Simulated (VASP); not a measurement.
# LaGa6 (P4/nbm) in VASP: single point with r2SCAN

Aim: the single point of LaGa6 with r2SCAN.

All numbers are computed with VASP 6.6.1; they aren't measurements. Logs are shortened: lines on timing, memory, paths and dates and some standing lists are left out, and cuts for length are marked.

### Step 1. The cell of the first run

Symmetry: P4/nbm, No. 125, tetragonal system. Conventional cell: a = 6.080 Å, b = 6.080 Å, c = 7.687 Å, α = 90.00°, β = 90.00°, γ = 90.00°. La (site symmetry -42m) has 16 Ga at 3.28 to 3.52 Å and 4 La at 4.30 Å within 4.3 Å. Ga (site symmetry 4) has 5 Ga at 2.47 to 2.57 Å and 4 La at 3.28 Å within 3.3 Å. Ga (site symmetry m) has 7 Ga at 2.45 to 3.05 Å and 1 La at 3.28 Å within 3.3 Å.

### Step 2. Single point, r2SCAN

Input file POSCAR:

```
LaGa6
1.0
    6.0795978334      0.0000000000      0.0000000000
    0.0000000000      6.0795978334      0.0000000000
    0.0000000000      0.0000000000      7.6868544597
La Ga
2 12
Direct
    0.0000000000      0.5000000000      0.0000000000
    0.5000000000      0.0000000000      0.0000000000
    0.5000000000      0.5000000000      0.1608792615
    0.0000000000      0.0000000000      0.8391207385
    0.5000000000      0.5000000000      0.8391207385
    0.0000000000      0.0000000000      0.1608792615
    0.2285221428      0.7285221428      0.3423721404
    0.7714778572      0.2714778572      0.3423721404
    0.7285221428      0.2285221428      0.6576278596
    0.2714778572      0.7714778572      0.6576278596
    0.2285221428      0.2714778572      0.6576278596
    0.7714778572      0.7285221428      0.6576278596
    0.7285221428      0.7714778572      0.3423721404
    0.2714778572      0.2285221428      0.3423721404
```

Input file INCAR.step1:

```
PREC     = Accurate       # precision mode
ENCUT    = 520            # plane-wave cutoff, eV
ISMEAR   = -1             # smearing method
SIGMA    = 0.05           # smearing width, eV
LREAL    = F              # projectors in reciprocal space
LASPH    = T              # aspherical terms in the spheres
NELM     = 100            # most SCF steps
NBANDS   = 102            # bands
GGA      = PE             # functional
ALGO     = Normal         # electronic algorithm
EDIFF    = 1E-4           # SCF threshold, eV
LWAVE    = T              # write WAVECAR
LCHARG   = F              # write CHGCAR
KPAR     = 4
```

Input file INCAR.step2:

```
PREC     = Accurate       # precision mode
ENCUT    = 520            # plane-wave cutoff, eV
EDIFF    = 1E-6           # SCF threshold, eV
ISMEAR   = -1             # smearing method
SIGMA    = 0.05           # smearing width, eV
LREAL    = F              # projectors in reciprocal space
LASPH    = T              # aspherical terms in the spheres
NELM     = 100            # most SCF steps
ALGO     = Normal         # electronic algorithm
ISIF     = 2              # what is computed and relaxed
LWAVE    = F              # write WAVECAR
LCHARG   = F              # write CHGCAR
METAGGA  = R2SCAN         # meta-GGA
LMIXTAU  = T            
NBANDS   = 102            # bands
ISTART   = 1            
KPAR     = 4
```

Input file KPOINTS:

```
regular mesh
0
Gamma
  7 7 5
```

Potentials or basis: VASP PAW PBE potentials, release 64 (La, Ga_d).

On the command line:

```
$ cat potpaw_PBE.64/La/POTCAR potpaw_PBE.64/Ga_d/POTCAR > POTCAR
$ cp INCAR.step1 INCAR
$ mpirun -np 4 vasp_std > vasp.out
$ cp INCAR.step2 INCAR
$ mpirun -np 4 vasp_std > vasp.out
```

OUTCAR:

```text
PREC = Accurate
   ENCUT = 520
   EDIFF = 1E-6
   ISMEAR = -1
   LREAL = F
   LASPH = T
   NELM = 100
   ISIF = 2
   METAGGA = R2SCAN
   ISTART = 1

 ion  position               nearest neighbor table
   1  0.000  0.500  0.000-   3 3.28   4 3.28   5 3.28   6 3.28   4 3.28   6 3.28   3 3.28   5 3.28
                             7 3.28   8 3.28  11 3.28  12 3.28
   2  0.500  0.000  0.000-   3 3.28   4 3.28   5 3.28   6 3.28   3 3.28   5 3.28   4 3.28   6 3.28
                             9 3.28  10 3.28  13 3.28  14 3.28
   3  0.500  0.500  0.161-   5 2.47   7 2.57   8 2.57  13 2.57  14 2.57   2 3.28   1 3.28   2 3.28
                             1 3.28
   4  0.000  0.000  0.839-   6 2.47   9 2.57  10 2.57  11 2.57  12 2.57   2 3.28   1 3.28   1 3.28
                             2 3.28
   5  0.500  0.500  0.839-   3 2.47   9 2.57  10 2.57  11 2.57  12 2.57   2 3.28   1 3.28   2 3.28
                             1 3.28
   6  0.000  0.000  0.161-   4 2.47   7 2.57   8 2.57  13 2.57  14 2.57   2 3.28   1 3.28   1 3.28
                             2 3.28
   7  0.229  0.729  0.342-  10 2.45   6 2.57   3 2.57   1 3.28
   8  0.771  0.271  0.342-   9 2.45   6 2.57   3 2.57   1 3.28
   9  0.729  0.229  0.658-   8 2.45   5 2.57   4 2.57   2 3.28
  10  0.271  0.771  0.658-   7 2.45   5 2.57   4 2.57   2 3.28
  11  0.229  0.271  0.658-  14 2.45   5 2.57   4 2.57   1 3.28
  12  0.771  0.729  0.658-  13 2.45   5 2.57   4 2.57   1 3.28
  13  0.729  0.771  0.342-  12 2.45   6 2.57   3 2.57   2 3.28
  14  0.271  0.229  0.342-  11 2.45   6 2.57   3 2.57   2 3.28

  LATTYP: Found a simple tetragonal cell.
 ALAT       =     6.0795978334
 C/A-ratio  =     1.2643689057

  Lattice vectors:

 A1 = (   6.0795978334,   0.0000000000,   0.0000000000)
 A2 = (   0.0000000000,   6.0795978334,   0.0000000000)
 A3 = (   0.0000000000,   0.0000000000,   7.6868544597)

Analysis of symmetry for initial positions (statically):
=====================================================================
 Subroutine PRICEL returns:
 Original cell was already a primitive cell.

 Routine SETGRP: Setting up the symmetry group for a
 simple tetragonal supercell.

 Subroutine GETGRP returns: Found 16 space group operations
 (whereof  8 operations were pure point group operations)
 out of a pool of 16 trial point group operations.

The static configuration has the point symmetry D_4 .
 The point group associated with its full space group is D_4h.

Analysis of symmetry for dynamics (positions and initial velocities):
=====================================================================
 Subroutine PRICEL returns:
 Original cell was already a primitive cell.

 Routine SETGRP: Setting up the symmetry group for a
 simple tetragonal supercell.

 Subroutine GETGRP returns: Found 16 space group operations
 (whereof  8 operations were pure point group operations)
 out of a pool of 16 trial point group operations.

The dynamic configuration has the point symmetry D_4 .
 The point group associated with its full space group is D_4h.

 Subroutine INISYM returns: Found 16 space group operations
 (whereof  8 operations are pure point group operations),
 and found     1 'primitive' translations

----------------------------------------------------------------------------------------

                                     Primitive cell

  volume of cell :     284.1177

  direct lattice vectors                    reciprocal lattice vectors
     6.079597833  0.000000000  0.000000000     0.164484564  0.000000000  0.000000000
     0.000000000  6.079597833  0.000000000     0.000000000  0.164484564  0.000000000
     0.000000000  0.000000000  7.686854460     0.000000000  0.000000000  0.130092225

  length of vectors
     6.079597833  6.079597833  7.686854460     0.164484564  0.164484564  0.130092225

  position of ions in fractional coordinates (direct lattice)
     0.000000000  0.500000000  0.000000000
     0.500000000  0.000000000  0.000000000
     0.500000000  0.500000000  0.160879261
     0.000000000  0.000000000  0.839120739
     0.500000000  0.500000000  0.839120739
     0.000000000  0.000000000  0.160879261
     0.228522143  0.728522143  0.342372140
     0.771477857  0.271477857  0.342372140
[... 35 lines left out ...]
     0.023497795  0.000000000  0.000000000     0.142857143  0.000000000  0.000000000
     0.000000000  0.023497795  0.000000000     0.000000000  0.142857143  0.000000000
     0.000000000  0.000000000  0.026018445     0.000000000  0.000000000  0.200000000

  Length of vectors
     0.023497795  0.023497795  0.026018445

  Shift w.r.t. Gamma in fractional coordinates (k-lattice)
     0.000000000  0.000000000  0.000000000

 Subroutine IBZKPT returns following result:
 ===========================================

 Found     30 irreducible k-points:

 Following reciprocal coordinates:
            Coordinates               Weight
  0.000000  0.000000  0.000000      1.000000
  0.142857  0.000000  0.000000      4.000000
  0.285714  0.000000  0.000000      4.000000
  0.428571  0.000000  0.000000      4.000000
  0.142857  0.142857  0.000000      4.000000
  0.285714  0.142857  0.000000      8.000000
[... 16 lines left out ...]
  0.285714  0.000000  0.400000      8.000000
  0.428571  0.000000  0.400000      8.000000
 [... further k-points ...]
   k-points           NKPTS =     30   k-points in BZ     NKDIM =     30   number of bands    NBANDS=    102
   number of dos      NEDOS =    301   number of ions     NIONS =     14
   total plane-waves  NPLWV = 138240
   dimension x,y,z NGX =    48 NGY =   48 NGZ =   60
   dimension x,y,z NGXF=    96 NGYF=   96 NGZF=  120
   ions per type =               2  12
   NGX,Y,Z   is equivalent  to a cutoff of  13.13, 13.13, 12.98 a.u.
   NGXF,Y,Z  is equivalent  to a cutoff of  26.25, 26.25, 25.95 a.u.
 SYSTEM =  unknown system
   PREC   = accura    normal or accurate (medium, high low for compatibility)
   ISTART =      1    job   : 0-new  1-cont  2-samecut
   ICHARG =      0    charge: 1-file 2-atom 10-const
   ISPIN  =      1    spin polarized calculation?
   LNONCOLLINEAR =      F non collinear calculations
   LSORBIT =      F    spin-orbit coupling
   LASPH  =      T    aspherical Exc in radial PAW
   ENCUT  =  520.0 eV  38.22 Ry    6.18 a.u.  11.30 11.30 14.29*2*pi/ulx,y,z
   NELM   =    100;   NELMIN=  2; NELMDL=  0     # of ELM steps
   EDIFF  = 0.1E-05   stopping-criterion for ELM
   LREAL  =      F    real-space projection
   EDIFFG = 0.1E-04   stopping-criterion for IOM
   NSW    =      0    number of steps for IOM
   IBRION =     -1    ionic relax: 0-MD 1-quasi-New 2-CG
   NFREE  =      0    steps in history (QN), initial steepest desc. (CG)
   ISIF   =      2    stress and relaxation
   ISYM   =      2    0-nonsym 1-usesym 2-fastsym
   POTIM  = 0.5000    time-step for ionic-motion
   TEBEG  =    0.0;   TEEND  =   0.0 temperature during run
   PSTRESS=    0.0 pullay stress
   NELECT =     178.0000    total number of electrons
   NUPDOWN=      -1.0000    fix difference up-down
   EMIN   =  10.00;   EMAX   =-10.00  energy-range for DOS
   EFERMI =   0.00;   METHOD = LEGACY
   ISMEAR =    -1;   SIGMA  =   0.05  broadening in eV -4-tet -1-fermi 0-gaus
   EFERMI_NEDOS =   21; number of points for ismear=-14 and -15
   IALGO  =     38    algorithm
   IMIX   =      4    mixing-type and parameters
     AMIX     =   0.40;   BMIX     =  1.00
     AMIX_MAG =   1.60;   BMIX_MAG =  1.00
  volume/ion in A,a.u.               =      20.29       136.95
  Fermi-wavevector in a.u.,A,eV,Ry     =   1.400819  2.647164 26.698632  1.962294
  Thomas-Fermi vector in A             =   2.523742
   LORBIT       =      0    0 simple, 1 ext, 2 COOP (PROOUT), +10 PAW based schemes
   METAGGA = R2SCAN    functional components
   LHFCALC =     F    Hartree Fock is set to
   AEXX    =    0.0000 exact exchange contribution
   IVDW    =     0    specifies the selected vdW correction
   LEPSILON=     F    determine dielectric tensor
   LRPA    =     F    only Hartree local field effects (RPA)
 non-spin polarized calculation
  energy-cutoff  :      520.00
  volume of cell :      284.12
 maximum number of plane-waves:      7709
 NGX is ok and might be reduce to    48
   NGX = 23   NGY = 23   NGZ = 29

 number of electron     178.0000151 magnetization

 Free energy of the ion-electron system (eV)
  ---------------------------------------------------
  ext. energy  EPLUGINS =         0.00000000
  ---------------------------------------------------
  free energy    TOTEN  =      -202.50355380 eV

  energy without entropy =     -202.48687481  energy(sigma->0) =     -202.49521430

 E-fermi :   6.5354     XC(G=0): -11.8185

 val. band max:        6.5334245734   @ k =   0.2857   0.2857   0.0000
 cond. band min:       6.5966377174   @ k =   0.2857   0.0000   0.2000
 fundamental gap:      0.0632131439
 Fermi energy:         6.5354296078

 k-point     1 :       0.0000    0.0000    0.0000
  band No.  band energies     occupation
      1     -27.4880      2.00000
      2     -27.4577      2.00000
      3     -11.0432      2.00000
      4     -11.0432      2.00000
      5     -10.9459      2.00000
      6     -10.8639      2.00000
[... 2485 lines left out ...]
    100       8.7424      0.00000
    101       8.7983      0.00000

 [... further k-points ...]

 [bands above 101 left out]

------------------------ aborting loop because EDIFF is reached ----------------------------------------

  FORCE on cell =-STRESS in cart. coord.  units (eV):
  Direction    XX          YY          ZZ          XY          YZ          ZX
  --------------------------------------------------------------------------------------
  -------------------------------------------------------------------------------------
  Total       -0.0623571     -0.0623571     -0.0058131      0.0000000      0.0000000      0.0000000
  in kB       -0.3516398     -0.3516398     -0.0327806      0.0000000      0.0000000      0.0000000
  external PRESSURE =      -0.2453534 kB  Pullay stress =       0.0000000 kB

 VOLUME and BASIS-vectors are now :
 -----------------------------------------------------------------------------
  energy-cutoff  :      520.00
  volume of cell :      284.12
      direct lattice vectors                 reciprocal lattice vectors
     6.079597833  0.000000000  0.000000000     0.164484564  0.000000000  0.000000000
     0.000000000  6.079597833  0.000000000     0.000000000  0.164484564  0.000000000
     0.000000000  0.000000000  7.686854460     0.000000000  0.000000000  0.130092225

 POSITION                                       TOTAL-FORCE (eV/Angst)
 -----------------------------------------------------------------------------------
      0.00000      3.03980      0.00000        -0.000000      0.000000     -0.000000
      3.03980      0.00000      0.00000        -0.000000      0.000000     -0.000000
      3.03980      3.03980      1.23666        -0.000000      0.000000      0.004067
      0.00000      0.00000      6.45020        -0.000000      0.000000     -0.004067
      3.03980      3.03980      6.45020        -0.000000      0.000000     -0.004067
      0.00000      0.00000      1.23666        -0.000000      0.000000      0.004067
      1.38932      4.42912      2.63176        -0.006370     -0.006370      0.011153
      4.69028      1.65048      2.63176         0.006370      0.006370      0.011153
      4.42912      1.38932      5.05509        -0.006370     -0.006370     -0.011153
      1.65048      4.69028      5.05509         0.006370      0.006370     -0.011153
      1.38932      1.65048      5.05509        -0.006370      0.006370     -0.011153
      4.69028      4.42912      5.05509         0.006370     -0.006370     -0.011153
      4.42912      4.69028      2.63176        -0.006370      0.006370      0.011153
      1.65048      1.38932      2.63176         0.006370     -0.006370      0.011153
 -----------------------------------------------------------------------------------
    total drift:                                0.000000     -0.000000      0.000000

  FREE ENERGIE OF THE ION-ELECTRON SYSTEM (eV)
  ---------------------------------------------------
  free  energy   TOTEN  =      -202.5035537952 eV

  energy  without entropy=     -202.4868748123  energy(sigma->0) =     -202.49521430
```

Run time: 26 min. Hardware: 4 MPI ranks of Intel Xeon Platinum 8259CL at 2.50GHz (Skylake/Cascade Lake), shared host; peak memory 0.83 GiB.

What came out:

```
Free energy            : -202.5036 eV
Pressure               : 0.0 GPa
Largest force          : 0.014 eV/Å
Band gap on the k mesh : zero (bands 89 and 90 overlap by 1.24 eV)
```

Forces on the atoms (eV/Å):
```
La   0.000  0.000  0.000
La   0.000  0.000  0.000
Ga   0.000  0.000  0.004
Ga   0.000  0.000 -0.004
Ga   0.000  0.000 -0.004
Ga   0.000  0.000  0.004
Ga  -0.006 -0.006  0.011
Ga   0.006  0.006  0.011
Ga  -0.006 -0.006 -0.011
Ga   0.006  0.006 -0.011
Ga  -0.006  0.006 -0.011
Ga   0.006 -0.006 -0.011
Ga  -0.006  0.006  0.011
Ga   0.006 -0.006  0.011
```

Caveat: the PAW data sets were made with another functional, which shifts forces and pressure a little; spin-orbit coupling is left out, which moves the levels of the heavy elements.
